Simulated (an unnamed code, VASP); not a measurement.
# SiC: VASP beside the unnamed code, part 2 of 2

One calculation is typed for both programs; each brings its own data sets and cutoff. How far apart do they land?  The cell comes out of the VASP series on this material, whose earlier steps may have relaxed, scaled or displaced it; both programs get it as it stands.

VASP 6.6.1 and the unnamed code.

So far. Step 2 (VASP: band structure, LDA, spin-orbit coupling): The run ends at a pressure of -4.06 GPa.

### 4. Side by side

Known differences besides the PAW data sets themselves: spin-orbit coupling enters by fully relativistic files in the unnamed code and inside the spheres in VASP; the two LDA forms differ slightly; the cutoff is 420 eV in the unnamed code and 520 eV in VASP; the unnamed code makes its cores anew for this functional, VASP keeps those of its LDA data sets. Total energies have different zeros and are not compared.

Compared:

```csv
quantity,unnamed code,VASP,difference
pressure (GPa),-4.42,-4.06,-0.36
gap over the path points (eV),1.312,1.300,+0.012
```

Levels at points of the path, from each program's valence-band top (eV; 6 filled, then empty):

```csv
k (reciprocal lattice),unnamed code,VASP
0.000 0.000 0.000,-0.01 -0.01 0.00 0.00 0.00 0.00 6.26 6.26 7.15 7.15 7.22 7.22,-0.01 -0.01 0.00 0.00 0.00 0.00 6.29 6.29 7.14 7.14 7.21 7.21
0.167 0.000 0.167,-1.76 -1.76 -1.12 -1.12 -1.11 -1.11 5.44 5.44 7.29 7.29 8.90 8.90,-1.76 -1.76 -1.12 -1.12 -1.11 -1.11 5.43 5.43 7.30 7.30 8.89 8.89
0.333 0.000 0.333,-5.02 -5.02 -2.62 -2.62 -2.61 -2.61 2.58 2.58 5.09 5.09 11.97 11.97,-5.01 -5.01 -2.62 -2.62 -2.61 -2.61 2.56 2.56 5.08 5.08 11.97 11.97
0.500 0.000 0.500,-7.82 -7.82 -3.20 -3.20 -3.19 -3.19 1.31 1.31 4.19 4.19 13.81 13.81,-7.82 -7.82 -3.21 -3.21 -3.19 -3.19 1.30 1.30 4.18 4.18 13.81 13.81
0.500 0.083 0.583,-7.68 -7.68 -3.68 -3.67 -3.65 -3.65 2.16 2.16 4.99 5.00 12.81 12.82,-7.67 -7.67 -3.68 -3.67 -3.65 -3.65 2.15 2.15 4.99 4.99 12.81 12.83
0.500 0.183 0.683,-7.23 -7.23 -4.69 -4.69 -4.52 -4.50 4.29 4.29 7.43 7.43 10.29 10.31,-7.22 -7.22 -4.70 -4.69 -4.52 -4.51 4.28 4.29 7.43 7.43 10.29 10.31
0.500 0.250 0.750,-7.04 -7.04 -5.02 -5.02 -4.72 -4.70 5.13 5.13 9.32 9.33 9.35 9.37,-7.03 -7.03 -5.03 -5.03 -4.73 -4.71 5.13 5.13 9.33 9.34 9.35 9.37
0.450 0.300 0.750,-7.14 -7.14 -5.33 -5.32 -3.90 -3.89 4.47 4.47 8.11 8.12 10.06 10.07,-7.13 -7.13 -5.33 -5.33 -3.90 -3.89 4.46 4.46 8.11 8.12 10.06 10.08
0.408 0.342 0.750,-7.26 -7.25 -5.53 -5.52 -2.94 -2.94 3.42 3.42 7.72 7.72 11.06 11.07,-7.25 -7.25 -5.53 -5.52 -2.94 -2.94 3.41 3.41 7.72 7.72 11.06 11.08
0.350 0.350 0.700,-7.15 -7.14 -5.73 -5.72 -2.36 -2.36 3.45 3.45 8.60 8.60 11.06 11.06,-7.14 -7.14 -5.73 -5.72 -2.36 -2.36 3.44 3.44 8.60 8.60 11.06 11.06
```

Among the levels compared (up to four filled and three empty ones at each point), filled levels agree within 8 meV and empty ones within 25 meV. The unnamed code's pressure holds a Pulay correction of 0.40 GPa; VASP's holds none.

### 5. VASP: single point, LDA, spin-orbit coupling

With cell and atoms fixed, the geometry can't cause a difference; cores, projectors, grids and the points listed under the comparison can.

INCAR

```
SYSTEM = SiC
PREC = Accurate
ENCUT = 520
EDIFF = 1E-08
NELM = 100
ISMEAR = 0
SIGMA = 0.02
LREAL = .FALSE.
ALGO = Normal
GGA = CA
LNONCOLLINEAR = .TRUE.
MAGMOM = 0 0 0 0 0 0
NBANDS = 20
GGA_COMPAT = .FALSE.
LASPH = .TRUE.
LSORBIT = .TRUE.
LORBIT = 11
LWAVE = .FALSE.
LCHARG = .FALSE.
KPAR = 4
```

POSCAR

```
SiC
1.0
    0.0000000000      2.1790000000      2.1790000000
    2.1790000000      0.0000000000      2.1790000000
    2.1790000000      2.1790000000      0.0000000000
Si C
1 1
Direct
    0.0000000000      0.0000000000      0.0000000000
    0.2500000000      0.2500000000      0.2500000000
```

KPOINTS

```
Automatic mesh
0
Gamma
10 10 10
0 0 0
```

KPOINTS_OPT

```
points round the band edges
26
Reciprocal
  0.0000000000   0.0000000000   0.0000000000 1
  0.5000000000   0.5000000000   0.0000000000 1
 -0.0000000000  -0.0027743890  -0.0027743890 1
  0.0000000000   0.0027743890   0.0027743890 1
 -0.0027743890   0.0000000000  -0.0027743890 1
  0.0027743890   0.0000000000   0.0027743890 1
 -0.0027743890  -0.0027743890   0.0000000000 1
  0.0027743890   0.0027743890   0.0000000000 1
 -0.0000000000  -0.0104039586  -0.0104039586 1
  0.0000000000   0.0104039586   0.0104039586 1
 -0.0104039586   0.0000000000  -0.0104039586 1
  0.0104039586   0.0000000000   0.0104039586 1
 -0.0104039586  -0.0104039586   0.0000000000 1
  0.0104039586   0.0104039586   0.0000000000 1
  0.5000000000   0.4972256110  -0.0027743890 1
  0.5000000000   0.5027743890   0.0027743890 1
  0.4972256110   0.5000000000  -0.0027743890 1
  0.5027743890   0.5000000000   0.0027743890 1
  0.4972256110   0.4972256110   0.0000000000 1
  0.5027743890   0.5027743890   0.0000000000 1
  0.5000000000   0.4895960414  -0.0104039586 1
  0.5000000000   0.5104039586   0.0104039586 1
  0.4895960414   0.5000000000  -0.0104039586 1
  0.5104039586   0.5000000000   0.0104039586 1
  0.4895960414   0.4895960414   0.0000000000 1
  0.5104039586   0.5104039586   0.0000000000 1
```

PAW data sets: Si and C (LDA family, release 64).

Launch:

```
$ mpirun -np 4 vasp_ncl
```

Numbers of over 12 decimals in the logs are rounded to 6 here.

What it wrote:

```text
[... set-up lines as in an earlier step ...]
 entering main loop
       N       E                     dE             d eps       ncg     rms          rms(c)
[... 10 cycles as in an earlier step ...]
DAV:  11    -0.166380994531E+02    0.17637E-06   -0.51272E-06  3288   0.199E-02    0.264E-02
DAV:  12    -0.166380990169E+02    0.43614E-06   -0.25565E-06  3388   0.131E-02    0.101E-02
DAV:  13    -0.166380988314E+02    0.18556E-06   -0.43839E-07  3056   0.396E-03    0.110E-03
DAV:  14    -0.166380988141E+02    0.17255E-07   -0.54556E-08  3308   0.174E-03    0.732E-04
DAV:  15    -0.166380988215E+02   -0.74158E-08   -0.40400E-09  1576   0.502E-04
   1 F= -.16638099E+02 E0= -.16638099E+02  d E =-.920512E-24  mag=     0.0000     0.0000    -0.0000
 Start KPOINTS_OPT (optional k-point list driver)
k-point batch [1-26\26]
       N       E                     dE             ncg
DAV:   1     0.140690029052E+04   -0.32444E+04     1040
DAV:   2     0.700371746329E+03   -0.70653E+03     1552
DAV:   3     0.669501048353E+03   -0.30871E+02     1264
DAV:   4     0.669291923243E+03   -0.20913E+00     1288
DAV:   5     0.669290190675E+03   -0.17326E-02     1232
DAV:   6     0.669290169855E+03   -0.20820E-04     1292
DAV:   7     0.669290169569E+03   -0.28591E-06     1248
DAV:   8     0.669290169565E+03   -0.39064E-08     1072
```

Parts of OUTCAR (step 5):

```text
  Total       -0.5209759     -0.5209759     -0.5209759      0.0000000      0.0000000     -0.0000000
  in kB      -40.3391275    -40.3391275    -40.3391275      0.0000000      0.0000000     -0.0000000
  external PRESSURE =     -40.3391275 kB  Pullay stress =       0.0000000 kB

  FREE ENERGIE OF THE ION-ELECTRON SYSTEM (eV)
  ---------------------------------------------------
  free  energy   TOTEN  =       -16.6380988215 eV

  energy  without entropy=      -16.6380988215  energy(sigma->0) =      -16.63809882

 magnetization (x)
# of ion       s       p       d       tot
------------------------------------------
    1       -0.000   0.000   0.000  -0.000
    2        0.000  -0.000   0.000   0.000
--------------------------------------------------
tot          0.000  -0.000   0.000  -0.000

 magnetization (z)
# of ion       s       p       d       tot
------------------------------------------
    1        0.000   0.000   0.000   0.000
    2        0.000  -0.000   0.000   0.000
--------------------------------------------------
tot          0.000   0.000   0.000   0.000

[... 4 parts as in an earlier step ...]

[... 1 further part left out ...]
[key lines of the parts left out:]
E-fermi :   8.2003
```

The run ends at a pressure of -4.03 GPa.

### 6. The unnamed code: single point, LDA, spin-orbit coupling

The same cell, functional (in two slightly different forms), mesh and smearing now go to the unnamed code, which takes its cutoff from its data sets.

The cell comes out of the VASP series on this material, whose earlier steps may have relaxed, scaled or displaced it; both programs get it as it stands.

input.yaml

```yaml
crystal:
  lattice:
    - [0.0, 2.179, 2.179]
    - [2.179, 0.0, 2.179]
    - [2.179, 2.179, 0.0]
  atoms:
    - { symbol: Si, position: [0.0, 0.0, 0.0] }
    - { symbol: C, position: [0.25, 0.25, 0.25] }
hamiltonian:
  xc: lda
  pseudopotentials: { kind: paw_fr }
magnetization:
  noncollinear: true
  spin_orbit: true
kpoints:
  mp_grid: { grid: [10, 10, 10] }
scf:
  occupations: { method: gaussian, width: 0.02 }
  n_extra_bands: 8
output:
  forces: true
  stress: true
  eigenvalues: true
```

Launch:

```
$ dft run input.yaml --threads 2 --pin off --max-ram 4608MiB --backend cpu --events-out ev --progress --plain --runs-dir out
```

What it wrote:

```text
[...]
Crystal: 2 atoms, lattice volume = 20.692 Å³
Basis set: ecut = 420 eV, 411 PW (Γ)
Bands: 16, of which v1, the nominal top of the filled ones, is band 8 counted from 1 (7 counted from 0)
Symmetry: 24 space group operations + 24 with time reversal
[...]
k-points: 47 of 1000 (time reversal used)
[...]
k-point 1: bands = [... 4 lower, 9.1042, 9.1042, 9.1148, 9.1149, 15.7286, 15.7286, 16.6582, 16.6582, ... 4 higher]
  k-point 2: bands = [... 4 lower, 8.7950, 8.7950, 8.8077, 8.8078, 15.3975, 15.3975, 17.0261, 17.0261, ... 4 higher]
  k-point 46: bands = [... 4 lower, 4.4207, 4.4232, 4.6429, 4.6590, 13.8652, 13.8673, 17.1701, 17.1717, ... 4 higher]
[key lines of the parts left out:]
SCF converged after 7 iterations
Magnetization: |M| = 0.0000 μB,  M = (+0.0000, +0.0000, +0.0000) μB
Free energy (F): -852.197099 eV
Fermi energy:    9.904878 eV
P = ⅓ Tr σ = -4.4247 GPa (-44.247 kbar)
```

The job ended after 1.8 s (2 threads of Arm Neoverse V2, shared host; peak memory 0.32 GiB).

The run ends at a pressure of -4.42 GPa.

### 7. Comparison

The two programs side by side:

```csv
quantity,unnamed code,VASP,difference
pressure (GPa),-4.42,-4.03,-0.39
gap on the k mesh (eV),1.312,1.300,+0.013
```

The unnamed code's pressure holds a Pulay correction of 0.40 GPa; VASP's holds none.

### 8. Outcome

```
difference in gap over the path points (band structure, LDA, spin-orbit coupling) : 0.012 eV
difference in gap on the k mesh (single point, LDA, spin-orbit coupling)          : 0.013 eV
```

The difference in gap on the k mesh is 0.013 eV (single point, LDA, spin-orbit coupling), within the 0.08 eV picked in this series as the mark of a large difference. 3 further runs on this material are not shown. How closely two codes agree says nothing of how well the functional describes the real material.

[Lines on the potential files, build, host, timing and source positions are cut from VASP's logs without a mark.]

[Logs are printed without paths, hosts, clocks, repeated set-up lines and the standing remarks that a program may print on its own settings, such as how far it seeks lower states.]

[Hosts, paths, dates, database ids (printed as entryN), source tags and the programs' standing remarks are cut or masked in the printed files.]
